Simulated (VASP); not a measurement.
# Zone-centre spectra of SnS2 (Berndtite-2T), part 5 of 5

Wanted: which zone-centre modes of SnS2 (Berndtite-2T) show in Raman and infrared light. The cell is of the CdI2 type, one of the forms listed for this formula. The start is a cell from a database of measured crystal structures.

VASP 6.6.1, plane waves and PAW; the level of theory is named at each step.

So far. Step 4 (Modes at the zone centre): The mean electronic (clamped-ion) dielectric constant is 8.80. The three acoustic modes come out within 0.59 cm⁻¹ of zero. Step 5 (Dielectric tensor along a mode, mode (cm-1) 307.73 …): The principal values of the electronic dielectric tensor with local fields are 7.67, 9.21 and 9.21. Mean Born effective charge: Sn1 3.98, S2 -1.99 e. The relaxed cell has a = 3.636, c = 5.701 Å (conventional setting).

The database entry behind the starting cell differs from later determinations by our own check (c about 0.5 % short), so it need not match the best structure at ambient conditions.

**6. Dielectric tensor along a mode, mode (cm-1) 307.73, amplitude -0.05**

Level of this step: LDA, displaced atoms; plane waves and PAW (Sn_d, S) (VASP).

The same response, for the next move.

Input file INCAR:

```
SYSTEM = SnS2
PREC = Accurate
ENCUT = 400
EDIFF = 1E-08
NELM = 100
ISMEAR = 0
SIGMA = 0.01
LREAL = .FALSE.
ALGO = Normal
GGA = CA
NBANDS = 19
LWAVE = .FALSE.
LCHARG = .FALSE.
KPAR = 2
LEPSILON = .TRUE.
```

Input file POSCAR:

```
SnS2
1.0
    3.6355420478      0.0000000000      0.0000000000
   -1.8177710239      3.1484717700      0.0000000000
    0.0000000000      0.0000000000      5.7009878329
Sn S
1 2
Direct
    0.0000000000      0.0000000000      0.0000000000
    0.6666666667      0.3333333333      0.7413670090
    0.3333333333      0.6666666667      0.2586329910
```

Input file KPOINTS:

```
Automatic mesh
0
Gamma
14 14 8
0 0 0
```

The projector-augmented-wave data sets are Sn_d and S (PBE family, release 64).

Started as:

```sh
mpirun -np 2 vasp_std
```

Output:

```text
[... set-up lines as in an earlier step ...]
 entering main loop
       N       E                     dE             d eps       ncg     rms          rms(c)
DAV:   1     0.186320503636E+03    0.18632E+03   -0.10820E+04  6565   0.139E+03
DAV:   2     0.512724577489E+01   -0.18119E+03   -0.17537E+03  6946   0.363E+02
DAV:   3    -0.149491755483E+02   -0.20076E+02   -0.19692E+02  7855   0.111E+02
DAV:   4    -0.156155982241E+02   -0.66642E+00   -0.66519E+00  7856   0.214E+01
[...]
DAV:  12    -0.151413246537E+02   -0.10717E-06   -0.10877E-06  8929   0.878E-03    0.609E-03
DAV:  13    -0.151413247492E+02   -0.95419E-07   -0.39315E-07  7871   0.475E-03    0.188E-03
DAV:  14    -0.151413247472E+02    0.19677E-08   -0.56204E-08  7192   0.146E-03
   1 F= -.15141325E+02 E0= -.15141325E+02  d E =-.823538E-35
 Linear response reoptimize wavefunctions to high precision
DAV:   1    -0.151413247475E+02   -0.34970E-09   -0.47000E-09  7011   0.518E-04
DAV:   2    -0.151413247476E+02   -0.30923E-10   -0.16067E-10  3993   0.995E-05
 Linear response G [H, r] |phi>, progress :
  Direction:   1
[...]
RMM:  13    -0.159193073047E+01    0.45849E-06   -0.62846E-07 19716   0.122E-04    0.138E-05
RMM:  14    -0.159193062098E+01    0.10950E-06   -0.41508E-07 14560   0.795E-05    0.408E-06
 change of polarisation eV/A/(eV/A) component  2 :    -0.404     3.018     0.000
 dielectric tensor                  component  2 :    -1.120     9.368     0.000
 Linear response to external field, progress :
  Direction:   3
       N       E                     dE             d eps       ncg     rms          rms(c)
RMM:   1    -0.706081135370E+00   -0.70608E+00    0.23739E-01  8689   0.946E+00
RMM:   2    -0.165548100398E+01   -0.94940E+00   -0.20449E-01 13010   0.234E+00    0.317E+00
RMM:   3    -0.128632024307E+01    0.36916E+00   -0.45949E-01 11936   0.262E+00    0.136E+00
RMM:   4    -0.129008697652E+01   -0.37667E-02   -0.33309E-02 12897   0.910E-01    0.809E-01
[...]
RMM:  12    -0.131373115645E+01   -0.26490E-05    0.11297E-06 13531   0.754E-04    0.110E-04
RMM:  13    -0.131373169830E+01   -0.54185E-06    0.68963E-07 12084   0.239E-04    0.501E-05
RMM:  14    -0.131373180529E+01   -0.10699E-06    0.24636E-07  8955   0.104E-04    0.731E-06
 change of polarisation eV/A/(eV/A) component  3 :    -0.138    -0.339     2.509
 dielectric tensor                  component  3 :    -0.383    -0.941     7.958
 Born effective charges drift removed
```

It took 8 min on 2 MPI ranks of Intel Xeon Platinum 8488C (Sapphire Rapids), shared host; peak memory 1.6 GiB.

Parts of OUTCAR (step 6):

```text
  Total       -0.0857868     -0.0857868     -0.1842723      0.0000000     -0.0000000      0.0000000
  in kB       -2.1062589     -2.1062589     -4.5243019      0.0000000     -0.0000000      0.0000000
  external PRESSURE =      -2.9122732 kB  Pullay stress =       0.0000000 kB

 POSITION                                       TOTAL-FORCE (eV/Angst)
 -----------------------------------------------------------------------------------
      0.00000      0.00000      0.00000         0.000000      0.000000      0.000000
      1.81777      1.04949      4.22652        -0.000000      0.000000      0.067683
     -0.00000      2.09898      1.47446         0.000000      0.000000     -0.067683
 -----------------------------------------------------------------------------------
    total drift:                               -0.000000     -0.000000     -0.000000

 MACROSCOPIC STATIC DIELECTRIC TENSOR (including local field effects in DFT)
 ------------------------------------------------------
           9.367970     0.000000     0.000000
           0.000000     9.367970     0.000000
           0.000000     0.000000     7.957624
 ------------------------------------------------------

[... 2 parts as in an earlier step ...]
```

Between the two moves along the mode at 308 cm⁻¹ the tensors differ most in zz: forward less backward gives -0.2830.

**7. Dielectric tensor along a mode, mode (cm-1) 212.57, amplitude 0.05**

The same response, for the next move.

INCAR is that of step 6.

Input file POSCAR:

```
SnS2
1.0
    3.6355420478      0.0000000000      0.0000000000
   -1.8177710239      3.1484717700      0.0000000000
    0.0000000000      0.0000000000      5.7009878329
Sn S
1 2
Direct
    0.0000000000      0.0000000000      0.0000000000
    0.6656750506      0.3313501010      0.7424622842
    0.3343249494      0.6686498990      0.2575377158
```

KPOINTS is that of step 6.

Started as:

```sh
mpirun -np 2 vasp_std
```

Output:

```text
[... set-up lines as in an earlier step ...]
 entering main loop
       N       E                     dE             d eps       ncg     rms          rms(c)
DAV:   1     0.187308434581E+03    0.18731E+03   -0.10868E+04 16720   0.139E+03
DAV:   2     0.551367807518E+01   -0.18179E+03   -0.17567E+03 17619   0.362E+02
DAV:   3    -0.149285505496E+02   -0.20442E+02   -0.19937E+02 20131   0.112E+02
DAV:   4    -0.156191445854E+02   -0.69059E+00   -0.68931E+00 20227   0.217E+01
[...]
DAV:  12    -0.151415302532E+02   -0.12922E-06   -0.11064E-06 22665   0.873E-03    0.600E-03
DAV:  13    -0.151415303552E+02   -0.10196E-06   -0.38147E-07 19918   0.478E-03    0.188E-03
DAV:  14    -0.151415303533E+02    0.18804E-08   -0.51894E-08 18389   0.144E-03
   1 F= -.15141530E+02 E0= -.15141530E+02  d E =-.260818E-65
 Linear response reoptimize wavefunctions to high precision
DAV:   1    -0.151415303534E+02   -0.95497E-10   -0.46261E-09 17740   0.530E-04
DAV:   2    -0.151415303535E+02   -0.25011E-10   -0.18636E-10 10098   0.105E-04
 Linear response G [H, r] |phi>, progress :
  Direction:   1
[...]
RMM:  13    -0.157758654572E+01    0.53150E-06   -0.87677E-07 18866   0.126E-04    0.131E-05
RMM:  14    -0.157758621584E+01    0.32988E-06    0.15836E-08 14470   0.917E-05    0.356E-06
 change of polarisation eV/A/(eV/A) component  2 :    -0.396     2.990     0.003
 dielectric tensor                  component  2 :    -1.098     9.292     0.010
 Linear response to external field, progress :
  Direction:   3
       N       E                     dE             d eps       ncg     rms          rms(c)
RMM:   1    -0.698126617937E+00   -0.69813E+00    0.25267E-01 22149   0.946E+00
RMM:   2    -0.162539091890E+01   -0.92726E+00   -0.20378E-01 33298   0.234E+00    0.313E+00
RMM:   3    -0.126023387532E+01    0.36516E+00   -0.45237E-01 30562   0.260E+00    0.134E+00
RMM:   4    -0.126369202143E+01   -0.34581E-02   -0.33774E-02 32821   0.910E-01    0.795E-01
[...]
RMM:  12    -0.128700993082E+01   -0.24246E-05    0.80028E-07 34386   0.805E-04    0.108E-04
RMM:  13    -0.128701067445E+01   -0.74363E-06    0.15825E-06 31293   0.272E-04    0.509E-05
RMM:  14    -0.128701072814E+01   -0.53689E-07    0.35165E-07 23703   0.128E-04    0.855E-06
 change of polarisation eV/A/(eV/A) component  3 :     0.005     0.003     2.457
 dielectric tensor                  component  3 :     0.015     0.010     7.813
 Born effective charges drift removed
```

Run time: 15 min. Hardware: 2 MPI ranks; peak memory 2.1 GiB; 26 min of CPU time.

Parts of OUTCAR (step 7):

```text
  Total        0.0050472     -0.0151941      0.0050100      0.0000000     -0.0766170      0.0000000
  in kB        0.1239204     -0.3730494      0.1230076      0.0000000     -1.8811207      0.0000000
  external PRESSURE =      -0.0420405 kB  Pullay stress =       0.0000000 kB

 POSITION                                       TOTAL-FORCE (eV/Angst)
 -----------------------------------------------------------------------------------
      0.00000      0.00000      0.00000        -0.000000      0.000000      0.000000
      1.81777      1.04325      4.23277         0.000000      0.033190     -0.002001
     -0.00000      2.10523      1.46822         0.000000     -0.033190      0.002001
 -----------------------------------------------------------------------------------
    total drift:                                0.000000     -0.000000      0.000000

 MACROSCOPIC STATIC DIELECTRIC TENSOR (including local field effects in DFT)
 ------------------------------------------------------
           9.282748     0.000000     0.000000
           0.000000     9.291627     0.009509
           0.000000     0.009510     7.813490
 ------------------------------------------------------

[... 1 part as in an earlier step ...]

[... 1 further part left out ...]
```

**8. Dielectric tensor along a mode, mode (cm-1) 212.57, amplitude -0.05**

The same response, for the next move.

INCAR is that of step 7.

Input file POSCAR:

```
SnS2
1.0
    3.6355420478      0.0000000000      0.0000000000
   -1.8177710239      3.1484717700      0.0000000000
    0.0000000000      0.0000000000      5.7009878329
Sn S
1 2
Direct
    0.0000000000      0.0000000000      0.0000000000
    0.6676582828      0.3353165656      0.7424622842
    0.3323417172      0.6646834344      0.2575377158
```

KPOINTS is that of step 7.

Started as:

```sh
mpirun -np 2 vasp_std
```

Output:

```text
[... set-up lines as in an earlier step ...]
 entering main loop
       N       E                     dE             d eps       ncg     rms          rms(c)
DAV:   1     0.187320683590E+03    0.18732E+03   -0.10868E+04 16720   0.139E+03
DAV:   2     0.545661888980E+01   -0.18186E+03   -0.17574E+03 17653   0.362E+02
DAV:   3    -0.149282136092E+02   -0.20385E+02   -0.19898E+02 20120   0.112E+02
DAV:   4    -0.156193344176E+02   -0.69112E+00   -0.68984E+00 20284   0.217E+01
[...]
DAV:  12    -0.151415296382E+02   -0.12961E-06   -0.11057E-06 22725   0.873E-03    0.599E-03
DAV:  13    -0.151415297400E+02   -0.10178E-06   -0.38109E-07 19986   0.478E-03    0.188E-03
DAV:  14    -0.151415297381E+02    0.18908E-08   -0.51852E-08 18395   0.144E-03
   1 F= -.15141530E+02 E0= -.15141530E+02  d E =-.492638E-57
 Linear response reoptimize wavefunctions to high precision
DAV:   1    -0.151415297382E+02   -0.90040E-10   -0.46207E-09 17723   0.530E-04
DAV:   2    -0.151415297382E+02   -0.22737E-10   -0.18670E-10 10095   0.105E-04
 Linear response G [H, r] |phi>, progress :
  Direction:   1
[...]
RMM:  13    -0.157589061239E+01    0.63786E-06    0.13049E-07 18613   0.118E-04    0.136E-05
RMM:  14    -0.157589018603E+01    0.42636E-06    0.93632E-08 14398   0.826E-05    0.286E-06
 change of polarisation eV/A/(eV/A) component  2 :    -0.402     2.987    -0.003
 dielectric tensor                  component  2 :    -1.115     9.283    -0.009
 Linear response to external field, progress :
  Direction:   3
       N       E                     dE             d eps       ncg     rms          rms(c)
RMM:   1    -0.697590335882E+00   -0.69759E+00    0.25796E-01 22132   0.946E+00
RMM:   2    -0.162538897865E+01   -0.92780E+00   -0.20397E-01 33281   0.234E+00    0.313E+00
RMM:   3    -0.126033842293E+01    0.36505E+00   -0.45367E-01 30574   0.260E+00    0.134E+00
RMM:   4    -0.126371199149E+01   -0.33736E-02   -0.33971E-02 32829   0.910E-01    0.796E-01
[...]
RMM:  12    -0.128700817045E+01   -0.27677E-05    0.14646E-06 34460   0.789E-04    0.109E-04
RMM:  13    -0.128700859392E+01   -0.42347E-06    0.16332E-06 31137   0.260E-04    0.506E-05
RMM:  14    -0.128700895795E+01   -0.36403E-06    0.31205E-07 23686   0.118E-04    0.837E-06
 change of polarisation eV/A/(eV/A) component  3 :     0.007    -0.003     2.457
 dielectric tensor                  component  3 :     0.018    -0.009     7.813
 Born effective charges drift removed
```

Wall time 15 min (2 MPI ranks); peak memory 2.1 GiB; 27 min of CPU time.

From OUTCAR (step 8):

```text
  Total       -0.0151239      0.0049855      0.0050148      0.0000000      0.0772093      0.0000000
  in kB       -0.3713252      0.1224062      0.1231249      0.0000000      1.8956638      0.0000000
  external PRESSURE =      -0.0419314 kB  Pullay stress =       0.0000000 kB

 POSITION                                       TOTAL-FORCE (eV/Angst)
 -----------------------------------------------------------------------------------
      0.00000      0.00000      0.00000         0.000000      0.000000      0.000000
      1.81777      1.05573      4.23277         0.000000     -0.033337     -0.002002
      0.00000      2.09274      1.46822        -0.000000      0.033337      0.002002
 -----------------------------------------------------------------------------------
    total drift:                               -0.000000     -0.000000     -0.000000

 MACROSCOPIC STATIC DIELECTRIC TENSOR (including local field effects in DFT)
 ------------------------------------------------------
           9.291448     0.000000     0.000000
           0.000000     9.282922    -0.009469
           0.000000    -0.009470     7.813484
 ------------------------------------------------------

[... 2 parts as in an earlier step ...]
```

Electronic dielectric tensor with local fields:

```
 9.29  0.00  0.00
 0.00  9.28 -0.01
 0.00 -0.01  7.81
```

Between the two moves along the mode at 213 cm⁻¹ the tensors differ most in zy: forward less backward gives +0.0190.

**9. Summary**

This step: Raman activities from finite differences of the dielectric tensor, LDA; plane waves and PAW (VASP 6.6.1).

No new run; the numbers come from the runs before.

Raman lines, with heights relative to the strongest:

```
position (cm⁻¹)  lines merged  powder activity 45 a^2 + 7 b^2, relative
            205             2                                       0.0
            213             2                                       1.0
            308             1                                       100
            337             1                                       0.0
```

Off resonance, transverse modes; infrared-active modes of a centrosymmetric cell are Raman-silent by symmetry and weren't displaced. Raman, by row:

```
frequency (cm⁻¹)  mean derivative a (Å²/amu^0.5)  anisotropy b² (Å^4/amu)  activity (Å^4/amu)  infrared strength (e²/amu)
           336.6                               0                        0                   0                      0.1079
           307.7                           -10.4                    41.58                5157                           0
           212.6                         1.90e-4                    3.526               24.68                           0
           212.6                         1.90e-4                    3.526               24.68                           0
           205.3                               0                        0                   0                       0.582
           205.3                               0                        0                   0                       0.582
```

**10. Summary of results**

```json
{
 "Raman lines above 2 % of the strongest": "307.7 cm⁻¹"
}
```

What this shows: With degenerate and close partners summed, the strongest Raman line lies at 307.7 cm⁻¹. Summed alike, the strongest infrared line lies at 205.3 cm⁻¹. No mode is both Raman and infrared active. Activities are off resonance and without the thermal factor, and their mesh wasn't tested for convergence. Not tabulated here, as repeats of values shown or as unfit to read for their mesh, reference level or band range: gaps (relaxation).

Comparison with the measured values:

| quantity | measured | LDA |
| --- | --- | --- |
| lattice constant a (Å) | 3.6456 | 3.636 (-0.3 %) |
| lattice constant c (Å) | 5.8934 | 5.701 (-3.3 %) |
| Raman mode, Eg, bulk (cm⁻¹) | 205.5 | 213 (+3.4 %) |
| Raman mode, A1g, bulk (cm⁻¹) | 315 | 308 (-2.3 %) |

Measured values from arxiv:1807.00599 (2018) and arxiv:1807.02214 (2018).

Verdict: The lattice constant a is off by -0.3 %: good agreement. The lattice constant c is off by -3.3 %: a clear miss. The Raman mode is off by +3.4 %: fair agreement. The Raman mode is off by -2.3 %: good agreement. The grades are ours: good and fair within 0.7 and 1.5 % for the lattice constant a, 0.8 and 2 % for the lattice constant c and 3 and 7 % for the Raman mode. For lattice constants and Raman mode the calculation has a static lattice, without zero-point motion or thermal expansion (measured at up to 300 K).

[Lines on the potential files, build, host, timing and source positions are cut from VASP's logs without a mark.]

[Logs are printed without paths, hosts, clocks, repeated set-up lines and the standing remarks that a program may print on its own settings, such as how far it seeks lower states.]

[Hosts, paths, dates, database ids (printed as entryN), source tags and the programs' standing remarks are cut or masked in the printed files.]
